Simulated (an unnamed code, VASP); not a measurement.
# IrO2 in two plane-wave programs

Wanted: the spread between two codes on one cell, functional and k mesh. The cell is taken from a series of VASP runs on this material, whose earlier steps may have relaxed, scaled or displaced it; both programs get it as it stands.

Main program and level: unnamed code; plane waves, with VASP 6.6.1 beside it; zone-centre phonons at PBEsol.

### 1. Starting point

The structure is tetragonal, space group P4_2/mnm (No. 136). Conventional cell: a = 4.485 Å, b = 4.485 Å, c = 3.165 Å, α = 90.00°, β = 90.00°, γ = 90.00°. Nearest to Ir lie 6 O at 1.96 to 1.99 Å. O has 3 Ir at 1.96 to 1.99 Å nearest. Farther neighbours and most contacts between anions are not listed.

### 2. VASP: zone-centre phonons, PBEsol

Second derivatives magnify differences that forces hide, and they need a tight electronic threshold.

Lines of VASP's logs that name or quote its potential files are left out.

INCAR reads:

```
SYSTEM = IrO2
PREC = Accurate
ENCUT = 520
EDIFF = 1E-08
NELM = 100
ISMEAR = 1
SIGMA = 0.15
LREAL = .FALSE.
ALGO = Normal
GGA = PS
NBANDS = 27
LASPH = .TRUE.
LORBIT = 11
LWAVE = .FALSE.
LCHARG = .FALSE.
KPAR = 8
IBRION = 6
NFREE = 2
POTIM = 0.015
NSW = 1
ISIF = 2
```

POSCAR reads:

```
IrO2
1.0
    4.4846266784      0.0000000000      0.0000000000
    0.0000000000      4.4846266784      0.0000000000
    0.0000000000      0.0000000000      3.1645221648
Ir O
2 4
Direct
    0.5000000000      0.5000000000      0.5000000000
    0.0000000000      0.0000000000      0.0000000000
    0.8088744195      0.1911255805      0.5000000000
    0.6911255805      0.6911255805      0.0000000000
    0.1911255805      0.8088744195      0.5000000000
    0.3088744195      0.3088744195      0.0000000000
```

KPOINTS reads:

```
Automatic mesh
0
Gamma
8 8 12
0 0 0
```

Potentials, in the order of the species: Ir and O (PBE family, release 64).

Command:

```bash
> mpirun -np 8 vasp_std
```

Numbers of over 12 decimals in the logs are rounded to 6 here.

The log of the run:

```text
[banner, memory and clock lines left out]
running    8 mpi-ranks, on    1 nodes
 distrk:  each k-point on    1 cores,    8 groups
 distr:  one band on    1 cores,    1 groups

 POSCAR found type information on POSCAR IrO
 POSCAR found :  2 types and       6 ions
|                                                                             |
|           W    W    AA    RRRRR   N    N  II  N    N   GGGG   !!!           |
|           W    W   A  A   R    R  NN   N  II  NN   N  G    G  !!!           |
|           W    W  A    A  R    R  N N  N  II  N N  N  G       !!!           |
|           W WW W  AAAAAA  RRRRR   N  N N  II  N  N N  G  GGG   !            |
|           WW  WW  A    A  R   R   N   NN  II  N   NN  G    G                |
|           W    W  A    A  R    R  N    N  II  N    N   GGGG   !!!           |
|                                                                             |
|     For optimal performance we recommend to set                             |
|       NCORE = 2 up to number-of-cores-per-socket                            |
|     NCORE specifies how many cores store one orbital (NPAR=cpu/NCORE).      |
|     This setting can greatly improve the performance of VASP for DFT.       |
|     The default, NCORE=1 might be grossly inefficient on modern             |
|     multi-core architectures or massively parallel machines. Do your        |
|     Unfortunately you need to use the default for GW and RPA                |
|     calculations (for HF NCORE is supported but not extensively tested      |
|     yet).                                                                   |
|                                                                             |

|                                                                             |
|               ----> ADVICE to this user running VASP <----                  |
|                                                                             |
|     You enforced a specific xc type in the INCAR file but a different       |
|     [... a line on the potential file left out ...]
|     I HOPE YOU KNOW WHAT YOU ARE DOING!                                     |
|                                                                             |

 LDA part: xc-table for (Slater+PW92), standard interpolation
 POSCAR, INCAR and KPOINTS ok, starting setup
 FFT: planning ... GRIDC
 FFT: planning ... GRID_SOFT
 FFT: planning ... GRID
 WAVECAR not read
 entering main loop
       N       E                     dE             d eps       ncg     rms          rms(c)
DAV:   1     0.460544069551E+03    0.46054E+03   -0.21392E+04  5678   0.155E+03
DAV:   2    -0.706623896131E+00   -0.46125E+03   -0.44517E+03  5784   0.444E+02
DAV:   3    -0.509479192320E+02   -0.50241E+02   -0.48324E+02  7511   0.151E+02
DAV:   4    -0.528262990942E+02   -0.18784E+01   -0.18614E+01  6727   0.290E+01
DAV:   5    -0.528731591258E+02   -0.46860E-01   -0.46802E-01  7426   0.455E+00    0.488E+01
DAV:   6    -0.462925469903E+02    0.65806E+01   -0.33245E+01  8451   0.563E+01    0.213E+01
DAV:   7    -0.456968276670E+02    0.59572E+00   -0.45154E+00  8543   0.269E+01    0.149E+01
DAV:   8    -0.455641510002E+02    0.13268E+00   -0.53805E-01  8667   0.871E+00    0.690E-01
DAV:   9    -0.455597311377E+02    0.44199E-02   -0.33590E-02  6017   0.134E+00    0.407E-01
DAV:  10    -0.455575435892E+02    0.21875E-02   -0.10138E-02  7221   0.107E+00    0.324E-01
DAV:  11    -0.455573998352E+02    0.14375E-03   -0.96704E-04  7900   0.257E-01    0.722E-02
DAV:  12    -0.455573951141E+02    0.47211E-05   -0.83492E-05  6501   0.726E-02    0.779E-03
DAV:  13    -0.455573948594E+02    0.25465E-06   -0.59411E-06  8588   0.286E-02    0.557E-03
DAV:  14    -0.455573945067E+02    0.35267E-06   -0.55482E-07  8627   0.938E-03    0.105E-03
DAV:  15    -0.455573944396E+02    0.67152E-07   -0.65650E-08  6602   0.187E-03    0.270E-04
DAV:  16    -0.455573944393E+02    0.27103E-09   -0.19575E-09  3375   0.384E-04
   1 F= -.45557394E+02 E0= -.45558272E+02  d E =0.263369E-02
[... from here on, the cycles between the ionic steps are left out ...]
   2 F= -.45553078E+02 E0= -.45553953E+02  d E =0.262343E-02
   3 F= -.45553078E+02 E0= -.45553953E+02  d E =0.262343E-02
   4 F= -.45552679E+02 E0= -.45553547E+02  d E =0.260215E-02
   5 F= -.45552679E+02 E0= -.45553547E+02  d E =0.260213E-02
   6 F= -.45555243E+02 E0= -.45556103E+02  d E =0.257961E-02
   7 F= -.45555240E+02 E0= -.45556130E+02  d E =0.266859E-02
   8 F= -.45554766E+02 E0= -.45555633E+02  d E =0.260087E-02
 Finite differences progress:
  Degree of freedom:   4/  4
  Displacement:        1/  2
  Total:               7/  8
 bond charge predicted
       N       E                     dE             d eps       ncg     rms          rms(c)
DAV:   1    -0.455491821836E+02    0.55840E-02   -0.36289E+00 11988   0.129E+01    0.406E-01
DAV:   2    -0.455549378053E+02   -0.57556E-02   -0.61189E-02 15053   0.197E+00    0.276E-01
DAV:   3    -0.455547947226E+02    0.14308E-03   -0.10536E-03 15114   0.234E-01    0.138E-01
DAV:   4    -0.455547676500E+02    0.27073E-04   -0.25264E-04 15550   0.137E-01    0.244E-02
DAV:   5    -0.455547684186E+02   -0.76858E-06   -0.59281E-05 14814   0.629E-02    0.153E-02
DAV:   6    -0.455547674989E+02    0.91968E-06   -0.13150E-05 18123   0.300E-02    0.112E-02
DAV:   7    -0.455547661925E+02    0.13064E-05   -0.43770E-06 16732   0.186E-02    0.265E-03
DAV:   8    -0.455547661849E+02    0.76216E-08   -0.77523E-07 14424   0.689E-03    0.814E-04
DAV:   9    -0.455547661910E+02   -0.60704E-08   -0.37484E-08 11932   0.144E-03
   9 F= -.45554766E+02 E0= -.45555633E+02  d E =0.260089E-02
 Finite differences progress:
  Degree of freedom:   4/  4
  Displacement:        2/  2
  Total:               8/  8
```

From OUTCAR (step 2):

```text
ion  position               nearest neighbor table
   1  0.500  0.500  0.500-   3 1.96   5 1.96   4 1.99   6 1.99   4 1.99   6 1.99
   2  0.000  0.000  0.000-   4 1.96   6 1.96   5 1.99   3 1.99   3 1.99   5 1.99
   3  0.809  0.191  0.500-   1 1.96   2 1.99   2 1.99
   4  0.691  0.691  0.000-   2 1.96   1 1.99   1 1.99
   5  0.191  0.809  0.500-   1 1.96   2 1.99   2 1.99
   6  0.309  0.309  0.000-   2 1.96   1 1.99   1 1.99

  LATTYP: Found a simple tetragonal cell.
 ALAT       =     4.4846266784
 C/A-ratio  =     0.7056378137

 Subroutine GETGRP returns: Found 16 space group operations
 (whereof  8 operations were pure point group operations)

The static configuration has the point symmetry D_2h.
 The point group associated with its full space group is D_4h.

 Found    105 irreducible k-points:

   k-points           NKPTS =    105   k-points in BZ     NKDIM =    105   number of bands    NBANDS=     27

   dimension x,y,z NGX =    36 NGY =   36 NGZ =   24
   dimension x,y,z NGXF=    72 NGYF=   72 NGZF=   48

   ENCUT  =  520.0 eV  38.22 Ry    6.18 a.u.   8.34  8.34  5.88*2*pi/ulx,y,z

   NELECT =      42.0000    total number of electrons

 k-points in reciprocal lattice and weights: Automatic mesh
   0.00000000  0.00000000  0.00000000       0.001
   0.12500000  0.00000000  0.00000000       0.005
   0.25000000  0.00000000  0.00000000       0.005
   0.37500000  0.00000000  0.00000000       0.005
   0.50000000  0.00000000  0.00000000       0.003
   0.12500000  0.12500000  0.00000000       0.005
   0.25000000  0.12500000  0.00000000       0.010
   0.37500000  0.12500000  0.00000000       0.010
   0.50000000  0.12500000  0.00000000       0.005
[...]
-----------------------------------------------------------------------------------
    total drift:                               -0.000098      0.000098     -0.000200

  FREE ENERGIE OF THE ION-ELECTRON SYSTEM (eV)
  ---------------------------------------------------
  free  energy   TOTEN  =       -45.5547661910 eV

  energy  without entropy=      -45.5573670779  energy(sigma->0) =      -45.55563315

 Eigenvectors and eigenvalues of the dynamical matrix
 ----------------------------------------------------

   1 f  =   22.749305 THz   142.938101 2PiTHz  758.835147 cm-1    94.083525 meV
             X         Y         Z           dx          dy          dz
      2.242313  2.242313  1.582261    -0.001448   -0.176836   -0.000000
      0.000000  0.000000  0.000000     0.061528   -0.187229    0.000000
      3.627500  0.857127  1.582261    -0.408132    0.374232   -0.000000
      3.099440  3.099440  0.000000     0.304010    0.256710    0.000000
      0.857127  3.627500  1.582261    -0.408132    0.374232    0.000000
      1.385186  1.385186  0.000000     0.304010    0.256710    0.000000

   2 f  =   22.749305 THz   142.938101 2PiTHz  758.835147 cm-1    94.083525 meV
             X         Y         Z           dx          dy          dz
      2.242313  2.242313  1.582261    -0.187229   -0.061528    0.000000
      0.000000  0.000000  0.000000    -0.176836    0.001448   -0.000000
      3.627500  0.857127  1.582261     0.256710   -0.304010    0.000000
      3.099440  3.099440  0.000000     0.374232    0.408132    0.000000
      0.857127  3.627500  1.582261     0.256710   -0.304010    0.000000
      1.385186  1.385186  0.000000     0.374232    0.408132    0.000000

   3 f  =   22.590470 THz   141.940110 2PiTHz  753.536972 cm-1    93.426635 meV
             X         Y         Z           dx          dy          dz
      2.242313  2.242313  1.582261     0.000000    0.000000    0.000000
      0.000000  0.000000  0.000000    -0.000000    0.000000    0.000000
      3.627500  0.857127  1.582261     0.353553   -0.353553   -0.000000
      3.099440  3.099440  0.000000    -0.353553   -0.353553    0.000000
      0.857127  3.627500  1.582261    -0.353553    0.353553    0.000000
      1.385186  1.385186  0.000000     0.353553    0.353553    0.000000

   4 f  =   22.345297 THz   140.399645 2PiTHz  745.358893 cm-1    92.412683 meV
             X         Y         Z           dx          dy          dz
      2.242313  2.242313  1.582261     0.000000    0.000000    0.000000
      0.000000  0.000000  0.000000     0.000000    0.000000    0.000000
      3.627500  0.857127  1.582261     0.353553   -0.353553   -0.000000
      3.099440  3.099440  0.000000     0.353553    0.353553   -0.000000
      0.857127  3.627500  1.582261    -0.353553    0.353553    0.000000
      1.385186  1.385186  0.000000    -0.353553   -0.353553   -0.000000

   5 f  =   21.534117 THz   135.302847 2PiTHz  718.300824 cm-1    89.057912 meV
             X         Y         Z           dx          dy          dz
      2.242313  2.242313  1.582261    -0.000000   -0.000000    0.123987
      0.000000  0.000000  0.000000    -0.000000   -0.000000   -0.123987
      3.627500  0.857127  1.582261    -0.000000    0.000000    0.492254
      3.099440  3.099440  0.000000    -0.000000   -0.000000   -0.492254
      0.857127  3.627500  1.582261    -0.000000    0.000000    0.492254
      1.385186  1.385186  0.000000     0.000000    0.000000   -0.492254

   6 f  =   21.045254 THz   132.231234 2PiTHz  701.994127 cm-1    87.036140 meV
             X         Y         Z           dx          dy          dz
      2.242313  2.242313  1.582261     0.000000    0.000000   -0.267179
      0.000000  0.000000  0.000000     0.000000    0.000000   -0.267179
      3.627500  0.857127  1.582261     0.000000    0.000000    0.462934
      3.099440  3.099440  0.000000     0.000000    0.000000    0.462934
      0.857127  3.627500  1.582261    -0.000000    0.000000    0.462934
      1.385186  1.385186  0.000000    -0.000000   -0.000000    0.462934

   7 f  =   17.289147 THz   108.630917 2PiTHz  576.703883 cm-1    71.502136 meV
             X         Y         Z           dx          dy          dz
      2.242313  2.242313  1.582261     0.000000    0.000000   -0.000000
      0.000000  0.000000  0.000000     0.000000    0.000000   -0.000000
      3.627500  0.857127  1.582261    -0.000000    0.000000   -0.690199
      3.099440  3.099440  0.000000     0.000000   -0.000000    0.153707
      0.857127  3.627500  1.582261     0.000000   -0.000000    0.690199
      1.385186  1.385186  0.000000    -0.000000   -0.000000   -0.153707

   8 f  =   17.289147 THz   108.630917 2PiTHz  576.703883 cm-1    71.502136 meV
             X         Y         Z           dx          dy          dz
      2.242313  2.242313  1.582261     0.000000    0.000000   -0.000000
      0.000000  0.000000  0.000000    -0.000000    0.000000   -0.000000
      3.627500  0.857127  1.582261     0.000000   -0.000000    0.153707
      3.099440  3.099440  0.000000     0.000000    0.000000    0.690199
      0.857127  3.627500  1.582261    -0.000000    0.000000   -0.153707
      1.385186  1.385186  0.000000    -0.000000   -0.000000   -0.690199

   9 f  =   11.027842 THz    69.289977 2PiTHz  367.849228 cm-1    45.607471 meV
             X         Y         Z           dx          dy          dz
      2.242313  2.242313  1.582261     0.000000   -0.000000    0.000000
      0.000000  0.000000  0.000000    -0.000000   -0.000000    0.000000
      3.627500  0.857127  1.582261    -0.353553   -0.353553   -0.000000
      3.099440  3.099440  0.000000    -0.353553    0.353553    0.000000
      0.857127  3.627500  1.582261     0.353553    0.353553    0.000000
      1.385186  1.385186  0.000000     0.353553   -0.353553    0.000000

  10 f  =   10.917764 THz    68.598336 2PiTHz  364.177414 cm-1    45.152224 meV
             X         Y         Z           dx          dy          dz
      2.242313  2.242313  1.582261    -0.213425    0.223440    0.000000
      0.000000  0.000000  0.000000    -0.030087    0.072667    0.000000
      3.627500  0.857127  1.582261    -0.050107   -0.041834    0.000000
      3.099440  3.099440  0.000000     0.472054   -0.471247    0.000000
      0.857127  3.627500  1.582261    -0.050107   -0.041834   -0.000000
      1.385186  1.385186  0.000000     0.472054   -0.471247    0.000000

  11 f  =   10.917764 THz    68.598336 2PiTHz  364.177414 cm-1    45.152224 meV
             X         Y         Z           dx          dy          dz
      2.242313  2.242313  1.582261    -0.072667   -0.030087   -0.000000
      0.000000  0.000000  0.000000    -0.223440   -0.213425    0.000000
      3.627500  0.857127  1.582261     0.471247    0.472054    0.000000
      3.099440  3.099440  0.000000     0.041834   -0.050107   -0.000000
      0.857127  3.627500  1.582261     0.471247    0.472054    0.000000
      1.385186  1.385186  0.000000     0.041834   -0.050107    0.000000

  12 f  =    7.115406 THz    44.707415 2PiTHz  237.344399 cm-1    29.426942 meV
             X         Y         Z           dx          dy          dz
      2.242313  2.242313  1.582261     0.270075    0.659538   -0.000000
      0.000000  0.000000  0.000000    -0.224708   -0.642295   -0.000000
      3.627500  0.857127  1.582261    -0.065552   -0.084217    0.000000
      3.099440  3.099440  0.000000    -0.012863    0.054415   -0.000000
      0.857127  3.627500  1.582261    -0.065552   -0.084217    0.000000
      1.385186  1.385186  0.000000    -0.012863    0.054415   -0.000000

  13 f  =    7.115406 THz    44.707415 2PiTHz  237.344399 cm-1    29.426942 meV
             X         Y         Z           dx          dy          dz
      2.242313  2.242313  1.582261     0.642295   -0.224708    0.000000
      0.000000  0.000000  0.000000    -0.659538    0.270075   -0.000000
      3.627500  0.857127  1.582261    -0.054415   -0.012863    0.000000
      3.099440  3.099440  0.000000     0.084217   -0.065552    0.000000
      0.857127  3.627500  1.582261    -0.054415   -0.012863   -0.000000
      1.385186  1.385186  0.000000     0.084217   -0.065552    0.000000
    [... 42 further lines ...]
      3.099440  3.099440  0.000000    -0.000000   -0.000000    0.188924
      0.857127  3.627500  1.582261    -0.000000   -0.000000    0.188924
      1.385186  1.385186  0.000000    -0.000000   -0.000000    0.188924

 ELASTIC MODULI CONTR FROM IONIC RELAXATION (kBar)
 Direction    XX          YY          ZZ          XY          YZ          ZX
 --------------------------------------------------------------------------------
 XX        -186.9814    -72.2894    353.2863      0.0000      0.0000      0.0000
 YY         -72.2894   -186.9814    353.2863      0.0000     -0.0000     -0.0000
 ZZ         353.2863    353.2863   -962.7870     -0.0000      0.0000     -0.0000
 XY           0.0000     -0.0000     -0.0000    -44.2910      0.0000      0.0000
 YZ           0.0000     -0.0000      0.0000      0.0000   -670.9145     -0.0000
 ZX           0.0000     -0.0000     -0.0000      0.0000     -0.0000   -670.9533
 --------------------------------------------------------------------------------

 total charge
# of ion       s       p       d       tot
------------------------------------------
    1        0.631   0.844   6.893   8.367
    2        0.631   0.844   6.893   8.367
    3        1.548   3.442   0.000   4.990
    4        1.548   3.442   0.000   4.990
    5        1.548   3.442   0.000   4.990
    6        1.548   3.442   0.000   4.990
--------------------------------------------------
tot          7.453  15.456  13.786  36.695
```

This run has no spin polarisation, so a moment on Ir, if there is one, isn't seen. The last energy, forces, stress and levels in OUTCAR belong to the last displaced cell, not to the cell of POSCAR.

(Part 1 of 2 ends here.)

[Lines on the potential files, build, host, timing and source positions are cut from VASP's logs without a mark.]

[Logs are printed without paths, hosts, clocks, repeated set-up lines and the standing remarks that a program may print on its own settings, such as how far it seeks lower states.]

[Hosts, paths, dates, database ids (printed as entryN), source tags and the programs' standing remarks are cut or masked in the printed files.]
